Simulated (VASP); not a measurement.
# A few sheets of TiTe2: what the settings do to the work function, part 3 of 5

Aim: find which settings matter for a slab model of a few sheets of TiTe2, and what they cost.

VASP 6.6.1, plane waves and PAW; the level of theory is named at each step.

So far, highest filled level below the vacuum (eV): step 2 (the base run) 5.23; step 3 (another mesh, mesh points along a 3, k-mesh 3×3×1) 5.23.

## (7) Another vacuum, vacuum width 5

Level of this step: LDA, no spin polarisation; plane waves and PAW (Te, Ti) (VASP).

Too little vacuum lets the faces of neighbouring images overlap, and too much only costs plane waves.

Input file INCAR:

```
SYSTEM = TiTe2
PREC = Normal
ENCUT = 350
EDIFF = 1E-06
NELM = 120
ISMEAR = 0
SIGMA = 0.05
LREAL = .FALSE.
ALGO = Normal
GGA = CA
NBANDS = 22
LASPH = .TRUE.
LORBIT = 11
LWAVE = .FALSE.
LCHARG = .FALSE.
KPAR = 4
IDIPOL = 3
LDIPOL = .TRUE.
DIPOL = 0.5 0.5 0.5
LVHAR = .TRUE.
LVACPOTAV = .TRUE.
```

Input file POSCAR:

```
TiTe2
1.0
    3.7770000000      0.0000000000      0.0000000000
   -1.8885000000      3.2709779500      0.0000000000
    0.0000000000      0.0000000000     14.9133487991
Te Ti
4 2
Direct
    0.6666666670      0.3333333330      0.8323649481
    0.3333333330      0.6666666670      0.6033520795
    0.6666666670      0.3333333330      0.3966479205
    0.3333333330      0.6666666670      0.1676350519
    0.0000000000      0.0000000000      0.7178585130
    0.0000000000      0.0000000000      0.2821414870
```

Input file KPOINTS:

```
Automatic mesh
0
Gamma
9 9 1
0 0 0
```

PAW data sets: Te and Ti (PBE family, release 64).

On the command line:

```bash
$ mpirun -np 4 vasp_std
```

The program printed:

```text
[... set-up lines as in an earlier step ...]
 entering main loop
       N       E                     dE             d eps       ncg     rms          rms(c)
DAV:   1     0.169356409032E+03    0.16936E+03   -0.88473E+03   528   0.873E+02
DAV:   2    -0.182689201442E+02   -0.18763E+03   -0.18067E+03   624   0.200E+02
DAV:   3    -0.403558816189E+02   -0.22087E+02   -0.20979E+02   756   0.684E+01
DAV:   4    -0.410269661076E+02   -0.67108E+00   -0.66811E+00   698   0.129E+01
DAV:   5    -0.410407383319E+02   -0.13772E-01   -0.13769E-01   668   0.215E+00    0.191E+01
DAV:   6    -0.407925460397E+02    0.24819E+00   -0.59679E+01   692   0.406E+01    0.182E+01
DAV:   7    -0.376985367787E+02    0.30940E+01   -0.65336E+01   756   0.566E+01    0.112E+01
DAV:   8    -0.367899182375E+02    0.90862E+00   -0.32063E+00   596   0.971E+00    0.586E+00
DAV:   9    -0.362274410444E+02    0.56248E+00   -0.23053E+00   710   0.926E+00    0.184E+00
DAV:  10    -0.362230602991E+02    0.43807E-02   -0.39441E-02   632   0.116E+00    0.714E-01
DAV:  11    -0.362202057862E+02    0.28545E-02   -0.11881E-02   712   0.778E-01    0.425E-01
DAV:  12    -0.362202114488E+02   -0.56626E-05   -0.67770E-04   606   0.146E-01    0.263E-01
DAV:  13    -0.362200617964E+02    0.14965E-03   -0.44407E-04   678   0.965E-02    0.103E-01
DAV:  14    -0.362200146654E+02    0.47131E-04   -0.22076E-04   748   0.735E-02    0.284E-02
DAV:  15    -0.362200182849E+02   -0.36194E-05   -0.36769E-05   566   0.318E-02    0.175E-02
DAV:  16    -0.362200187891E+02   -0.50426E-06   -0.20839E-06   348   0.963E-03
 -----------------------------------------------------------------------------
|                                                                             |
|           W    W    AA    RRRRR   N    N  II  N    N   GGGG   !!!           |
|           W    W   A  A   R    R  NN   N  II  NN   N  G    G  !!!           |
|           W    W  A    A  R    R  N N  N  II  N N  N  G       !!!           |
|           W WW W  AAAAAA  RRRRR   N  N N  II  N  N N  G  GGG   !            |
|           WW  WW  A    A  R   R   N   NN  II  N   NN  G    G                |
|           W    W  A    A  R    R  N    N  II  N    N   GGGG   !!!           |
|                                                                             |
|     The minimum charge density times volume of the cell along the axis      |
|     of the dipole correction is larger 1E-1, which could mean that your     |
|     workfunction is not accurate as there is no field free region in        |
|     your cell. Please consider either increasing the size of your cell      |
|     along the dipole correction (vacuum dimension) or perhaps               |
|     increasing the precision of your calculation.                           |
|                                                                             |
 -----------------------------------------------------------------------------

 [... a notice as in an earlier step ...]

   1 F= -.36220019E+02 E0= -.36216881E+02  d E =-.627500E-02
 -----------------------------------------------------------------------------
|                                                                             |
|           W    W    AA    RRRRR   N    N  II  N    N   GGGG   !!!           |
|           W    W   A  A   R    R  NN   N  II  NN   N  G    G  !!!           |
|           W    W  A    A  R    R  N N  N  II  N N  N  G       !!!           |
|           W WW W  AAAAAA  RRRRR   N  N N  II  N  N N  G  GGG   !            |
|           WW  WW  A    A  R   R   N   NN  II  N   NN  G    G                |
|           W    W  A    A  R    R  N    N  II  N    N   GGGG   !!!           |
|                                                                             |
|     The minimum charge density times volume of the cell along the axis      |
|     of the dipole correction is larger 1E-1, which could mean that your     |
|     workfunction is not accurate as there is no field free region in        |
|     your cell. Please consider either increasing the size of your cell      |
|     along the dipole correction (vacuum dimension) or perhaps               |
|     increasing the precision of your calculation.                           |
|                                                                             |
 -----------------------------------------------------------------------------

 [... a notice as in an earlier step ...]
```

Wall time 3.6 s (4 MPI ranks of Intel Xeon 6975P-C (Granite Rapids), shared host); peak memory 0.59 GiB.

From OUTCAR (step 7):

```text
   ENCUT  =  350.0 eV  25.72 Ry    5.07 a.u.   5.76  5.76 22.75*2*pi/ulx,y,z

   NELECT =      32.0000    total number of electrons

 dipolmoment           0.000000      0.000000     -0.000000 electrons x Angstroem

 E-fermi :   3.9254

 k-point     1 :       0.0000    0.0000    0.0000
  band No.  band energies     occupation
    ...
      8       2.3540      2.00000
      9       2.3540      2.00000
     10       2.3920      2.00000
     11       2.3920      2.00000
     12       3.7157      2.00000
     13       4.3032      0.00000
     14       4.3032      0.00000
     15       4.3076      0.00000
     16       4.3091      0.00000
     17       4.3091      0.00000
    ...

  Total       -4.5087704     -4.5087704     -2.7653878      0.0000000      0.0000000     -0.0000000
  in kB      -39.2074795    -39.2074795    -24.0473293      0.0000000      0.0000000     -0.0000000
  external PRESSURE =     -34.1540961 kB  Pullay stress =       0.0000000 kB

 POSITION                                       TOTAL-FORCE (eV/Angst)
 -----------------------------------------------------------------------------------
      1.88850      1.09033     12.41335        -0.000000      0.000000     -0.224671
     -0.00000      2.18065      8.99800         0.000000     -0.000000      0.292525
      1.88850      1.09033      5.91535        -0.000000      0.000000     -0.292525
     -0.00000      2.18065      2.50000         0.000000      0.000000      0.224671
      0.00000      0.00000     10.70567         0.000000      0.000000     -0.156217
      0.00000      0.00000      4.20767         0.000000      0.000000      0.156217
 -----------------------------------------------------------------------------------
    total drift:                               -0.000000      0.000000     -0.000000

  FREE ENERGIE OF THE ION-ELECTRON SYSTEM (eV)
  ---------------------------------------------------
  free  energy   TOTEN  =       -36.2200187891 eV

  energy  without entropy=      -36.2137437852  energy(sigma->0) =      -36.21688129

[... 2 parts as in an earlier step ...]

[... 14 further parts left out ...]
```

This step gave:

| Item | Value |
| --- | --- |
| electronic cycles | 16 |
| free energy (TOTEN) | -36.22 eV |
| energy at zero smearing | -36.22 eV |
| Fermi energy | 3.925 eV |

Force by atom:

```tsv
atom	x (eV/Å)	y (eV/Å)	z (eV/Å)	size
Te1	0.000	0.000	-0.225	0.225
Te2	0.000	0.000	0.293	0.293
Te3	0.000	0.000	-0.293	0.293
Te4	0.000	0.000	0.225	0.225
Ti5	0.000	0.000	-0.156	0.156
Ti6	0.000	0.000	0.156	0.156
```

The program found no flat vacuum in this gap and printed no vacuum level, so no level below the vacuum can be given.

## (8) Another vacuum, vacuum width 8

INCAR is that of step 7.

Input file POSCAR:

```
TiTe2
1.0
    3.7770000000      0.0000000000      0.0000000000
   -1.8885000000      3.2709779500      0.0000000000
    0.0000000000      0.0000000000     17.9133487991
Te Ti
4 2
Direct
    0.6666666670      0.3333333330      0.7767028351
    0.3333333330      0.6666666670      0.5860434097
    0.6666666670      0.3333333330      0.4139565903
    0.3333333330      0.6666666670      0.2232971649
    0.0000000000      0.0000000000      0.6813731217
    0.0000000000      0.0000000000      0.3186268783
```

KPOINTS is that of step 7.

On the command line:

```bash
$ mpirun -np 4 vasp_std
```

The program printed:

```text
[... set-up lines as in an earlier step ...]
 entering main loop
       N       E                     dE             d eps       ncg     rms          rms(c)
DAV:   1     0.173983755499E+03    0.17398E+03   -0.86027E+03   528   0.845E+02
DAV:   2    -0.148096430600E+02   -0.18879E+03   -0.17760E+03   630   0.197E+02
DAV:   3    -0.401156387544E+02   -0.25306E+02   -0.24189E+02   748   0.718E+01
DAV:   4    -0.410090923320E+02   -0.89345E+00   -0.88961E+00   740   0.147E+01
[...]
DAV:  18    -0.362090197414E+02   -0.14265E-04   -0.49772E-06   524   0.104E-02    0.148E-02
DAV:  19    -0.362090278778E+02   -0.81365E-05   -0.30302E-06   462   0.674E-03    0.652E-03
DAV:  20    -0.362090285296E+02   -0.65174E-06   -0.30565E-07   294   0.253E-03
 [... a notice as in an earlier step ...]

   1 F= -.36209029E+02 E0= -.36206133E+02  d E =-.579141E-02
 [... a notice as in an earlier step ...]
```

Run time: 4.8 s. Hardware: 4 MPI ranks; peak memory 0.62 GiB.

Parts of OUTCAR (step 8):

```text
  Total       -4.5883036     -4.5883036     -2.6100140      0.0000000      0.0000000      0.0000000
  in kB      -33.2170715    -33.2170715    -18.8952237      0.0000000      0.0000000      0.0000000
  external PRESSURE =     -28.4431223 kB  Pullay stress =       0.0000000 kB

 POSITION                                       TOTAL-FORCE (eV/Angst)
 -----------------------------------------------------------------------------------
      1.88850      1.09033     13.91335        -0.000000      0.000000     -0.259553
     -0.00000      2.18065     10.49800         0.000000      0.000000      0.282969
      1.88850      1.09033      7.41535        -0.000000     -0.000000     -0.282969
     -0.00000      2.18065      4.00000         0.000000     -0.000000      0.259553
      0.00000      0.00000     12.20567        -0.000000      0.000000     -0.139113
      0.00000      0.00000      5.70767        -0.000000     -0.000000      0.139113
 -----------------------------------------------------------------------------------
    total drift:                                0.000000     -0.000000      0.000000

  FREE ENERGIE OF THE ION-ELECTRON SYSTEM (eV)
  ---------------------------------------------------
  free  energy   TOTEN  =       -36.2090285296 eV

  energy  without entropy=      -36.2032371159  energy(sigma->0) =      -36.20613282

[... 1 part as in an earlier step ...]

[... 2 further parts left out ...]
[key lines of the parts left out:]
E-fermi :   2.3953
```

The program found no flat vacuum in this gap and printed no vacuum level, so no level below the vacuum can be given.

## (9) Another vacuum, vacuum width 24

INCAR is that of step 8.

Input file POSCAR:

```
TiTe2
1.0
    3.7770000000      0.0000000000      0.0000000000
   -1.8885000000      3.2709779500      0.0000000000
    0.0000000000      0.0000000000     33.9133487991
Te Ti
4 2
Direct
    0.6666666670      0.3333333330      0.6461570318
    0.3333333330      0.6666666670      0.5454489357
    0.6666666670      0.3333333330      0.4545510643
    0.3333333330      0.6666666670      0.3538429682
    0.0000000000      0.0000000000      0.5958029834
    0.0000000000      0.0000000000      0.4041970166
```

KPOINTS is that of step 8.

On the command line:

```bash
$ mpirun -np 4 vasp_std
```

The program printed:

```text
[... set-up lines as in an earlier step ...]
 entering main loop
       N       E                     dE             d eps       ncg     rms          rms(c)
DAV:   1     0.192461056644E+03    0.19246E+03   -0.80421E+03   528   0.775E+02
DAV:   2    -0.147524850418E+02   -0.20721E+03   -0.19743E+03   726   0.190E+02
DAV:   3    -0.398699871566E+02   -0.25118E+02   -0.24390E+02   672   0.710E+01
DAV:   4    -0.409883709380E+02   -0.11184E+01   -0.11144E+01   744   0.172E+01
[...]
DAV:  26    -0.362082665989E+02   -0.36438E-05   -0.44735E-07   304   0.369E-03    0.281E-03
DAV:  27    -0.362082681946E+02   -0.15957E-05   -0.16965E-07   264   0.293E-03    0.992E-04
DAV:  28    -0.362082684476E+02   -0.25299E-06   -0.31343E-08   264   0.778E-04
 [... a notice as in an earlier step ...]

   1 F= -.36208268E+02 E0= -.36205379E+02  d E =-.577932E-02
```

The job ended after 10 s (4 MPI ranks; peak memory 0.86 GiB).

From OUTCAR (step 9):

```text
  Total       -4.5893861     -4.5893861     -2.6156109      0.0000000      0.0000000     -0.0000000
  in kB      -17.5497081    -17.5497081    -10.0020365      0.0000000      0.0000000     -0.0000000
  external PRESSURE =     -15.0338175 kB  Pullay stress =       0.0000000 kB

 POSITION                                       TOTAL-FORCE (eV/Angst)
 -----------------------------------------------------------------------------------
      1.88850      1.09033     21.91335         0.000000      0.000000     -0.260518
     -0.00000      2.18065     18.49800        -0.000000      0.000000      0.282137
      1.88850      1.09033     15.41535        -0.000000      0.000000     -0.282137
     -0.00000      2.18065     12.00000         0.000000     -0.000000      0.260518
      0.00000      0.00000     20.20567        -0.000000     -0.000000     -0.137433
      0.00000      0.00000     13.70767        -0.000000      0.000000      0.137433
 -----------------------------------------------------------------------------------
    total drift:                               -0.000000      0.000000     -0.000000

  FREE ENERGIE OF THE ION-ELECTRON SYSTEM (eV)
  ---------------------------------------------------
  free  energy   TOTEN  =       -36.2082684476 eV

  energy  without entropy=      -36.2024891307  energy(sigma->0) =      -36.20537879

[... 1 part as in an earlier step ...]

[... 2 further parts left out ...]
[key lines of the parts left out:]
E-fermi :  -1.2036
```

Against the base run its depth below the vacuum changes by +0.00 eV and the energy by +0.1 meV an atom.

## (10) Comparing the runs

Times are for 4 MPI ranks of Intel Xeon 6975P-C (Granite Rapids), shared host. The runs compared:

```tsv
no.	vacuum width	electronic cycles	pressure (GPa)	time	memory (GiB)
1	5	16	-3.415	3.6 s	0.59
2	8	20	-2.844	4.8 s	0.62
3	24	28	-1.503	10 s	0.86
```

## (11) A lower cutoff, ENCUT 210

A lower cutoff is cheaper, and the test is whether a potential difference survives it better than the total energy.

INCAR, as its differences from that of step 9:

```diff
@@ -2,3 +2,3 @@
 PREC = Normal
-ENCUT = 350
+ENCUT = 210
 EDIFF = 1E-06
```

Input file POSCAR:

```
TiTe2
1.0
    3.7770000000      0.0000000000      0.0000000000
   -1.8885000000      3.2709779500      0.0000000000
    0.0000000000      0.0000000000     24.9133488000
Te Ti
4 2
Direct
    0.6666666670      0.3333333330      0.6989565690
    0.3333333330      0.6666666670      0.5618674600
    0.6666666670      0.3333333330      0.4381325400
    0.3333333330      0.6666666670      0.3010434310
    0.0000000000      0.0000000000      0.6304120140
    0.0000000000      0.0000000000      0.3695879860
```

KPOINTS is that of step 9.

On the command line:

```bash
$ mpirun -np 4 vasp_std
```

The program printed:

```text
[... set-up lines as in an earlier step ...]
 entering main loop
       N       E                     dE             d eps       ncg     rms          rms(c)
DAV:   1     0.134679064877E+03    0.13468E+03   -0.64618E+03   528   0.541E+02
DAV:   2    -0.239861148190E+02   -0.15867E+03   -0.15235E+03   750   0.171E+02
DAV:   3    -0.402798243224E+02   -0.16294E+02   -0.15872E+02   690   0.579E+01
DAV:   4    -0.410128838821E+02   -0.73306E+00   -0.72891E+00   752   0.135E+01
[...]
DAV:  24    -0.362116246639E+02   -0.32251E-05   -0.83733E-07   276   0.617E-03    0.264E-03
DAV:  25    -0.362116260632E+02   -0.13993E-05   -0.64352E-07   284   0.301E-03    0.130E-03
DAV:  26    -0.362116263519E+02   -0.28878E-06   -0.16263E-07   264   0.250E-03
 [... a notice as in an earlier step ...]

   1 F= -.36211626E+02 E0= -.36208733E+02  d E =-.578573E-02
```

It took 4.2 s on 4 MPI ranks; peak memory 0.55 GiB.

Parts of OUTCAR (step 11):

```text
  Total       -4.6239163     -4.6239163     -2.6578414      0.0000000      0.0000000     -0.0000000
  in kB      -24.0693208    -24.0693208    -13.8351203      0.0000000      0.0000000     -0.0000000
  external PRESSURE =     -20.6579206 kB  Pullay stress =       0.0000000 kB

 POSITION                                       TOTAL-FORCE (eV/Angst)
 -----------------------------------------------------------------------------------
      1.88850      1.09033     17.41335         0.000000      0.000000     -0.255913
     -0.00000      2.18065     13.99800         0.000000     -0.000000      0.279371
      1.88850      1.09033     10.91535        -0.000000      0.000000     -0.279371
     -0.00000      2.18065      7.50000        -0.000000     -0.000000      0.255913
      0.00000      0.00000     15.70567        -0.000000      0.000000     -0.137727
      0.00000      0.00000      9.20767        -0.000000      0.000000      0.137727
 -----------------------------------------------------------------------------------
    total drift:                                0.000000      0.000000     -0.000000

  FREE ENERGIE OF THE ION-ELECTRON SYSTEM (eV)
  ---------------------------------------------------
  free  energy   TOTEN  =       -36.2116263519 eV

  energy  without entropy=      -36.2058406205  energy(sigma->0) =      -36.20873349

[... 1 part as in an earlier step ...]

[... 2 further parts left out ...]
[key lines of the parts left out:]
E-fermi :   0.2532
```

Numbers from this step:

```yaml
electronic_cycles: 26
fermi_energy: 0.2532 eV
vacuum_levels: 5.482, 5.482 eV
work_functions_of_the_upper_and_lower_face: 5.229, 5.229 eV
highest_filled_level_below_the_vacuum: 5.229 eV
```

Against the base run its depth below the vacuum changes by -0.00 eV and the energy by -0.5 meV an atom.

## (12) A lower cutoff, ENCUT 280

INCAR, as its differences from that of step 11:

```diff
@@ -2,3 +2,3 @@
 PREC = Normal
-ENCUT = 210
+ENCUT = 280
 EDIFF = 1E-06
```

POSCAR is that of step 11.

KPOINTS is that of step 11.

On the command line:

```bash
$ mpirun -np 4 vasp_std
```

The program printed:

```text
[... set-up lines as in an earlier step ...]
 entering main loop
       N       E                     dE             d eps       ncg     rms          rms(c)
DAV:   1     0.163896761775E+03    0.16390E+03   -0.74499E+03   528   0.680E+02
DAV:   2    -0.198353624859E+02   -0.18373E+03   -0.17801E+03   698   0.184E+02
DAV:   3    -0.400890064097E+02   -0.20254E+02   -0.19406E+02   732   0.636E+01
DAV:   4    -0.410074187238E+02   -0.91841E+00   -0.90939E+00   768   0.151E+01
[...]
DAV:  24    -0.362093161475E+02   -0.14752E-05   -0.31505E-07   264   0.359E-03    0.368E-03
DAV:  25    -0.362093210412E+02   -0.48937E-05   -0.99736E-07   340   0.319E-03    0.170E-03
DAV:  26    -0.362093212626E+02   -0.22141E-06   -0.12328E-07   264   0.217E-03
 [... a notice as in an earlier step ...]

   1 F= -.36209321E+02 E0= -.36206431E+02  d E =-.577969E-02
```

The job ended after 5.2 s (4 MPI ranks; peak memory 0.65 GiB).

Parts of OUTCAR (step 12):

```text
  Total       -4.5918314     -4.5918314     -2.6162961      0.0000000      0.0000000      0.0000000
  in kB      -23.9023062    -23.9023062    -13.6188604      0.0000000      0.0000000      0.0000000
  external PRESSURE =     -20.4744909 kB  Pullay stress =       0.0000000 kB

 POSITION                                       TOTAL-FORCE (eV/Angst)
 -----------------------------------------------------------------------------------
      1.88850      1.09033     17.41335        -0.000000      0.000000     -0.259078
     -0.00000      2.18065     13.99800         0.000000      0.000000      0.282308
      1.88850      1.09033     10.91535        -0.000000     -0.000000     -0.282308
     -0.00000      2.18065      7.50000         0.000000     -0.000000      0.259078
      0.00000      0.00000     15.70567        -0.000000      0.000000     -0.137937
      0.00000      0.00000      9.20767        -0.000000      0.000000      0.137937
 -----------------------------------------------------------------------------------
    total drift:                               -0.000000     -0.000000      0.000000

  FREE ENERGIE OF THE ION-ELECTRON SYSTEM (eV)
  ---------------------------------------------------
  free  energy   TOTEN  =       -36.2093212626 eV

  energy  without entropy=      -36.2035415761  energy(sigma->0) =      -36.20643142

[... 1 part as in an earlier step ...]

[... 2 further parts left out ...]
[key lines of the parts left out:]
E-fermi :   0.2516
```

This step gave:

```
Fermi energy                               : 0.2516 eV
vacuum levels                              : 5.483, 5.483 eV
work functions of the upper and lower face : 5.231, 5.231 eV
highest filled level below the vacuum      : 5.231 eV
```

Against the base run its depth below the vacuum changes by -0.00 eV and the energy by -0.1 meV an atom.

(Part 3 of 5 ends here.)

[Lines on the potential files, build, host, timing and source positions are cut from VASP's logs without a mark.]

[Logs are printed without paths, hosts, clocks, repeated set-up lines and the standing remarks that a program may print on its own settings, such as how far it seeks lower states.]

[Hosts, paths, dates, database ids (printed as entryN), source tags and the programs' standing remarks are cut or masked in the printed files.]

[Runs that stopped without an error message from VASP are left out.]

[In band tables of VASP the shares of atoms and orbitals are scaled to a sum of 1 inside the atoms' spheres.]
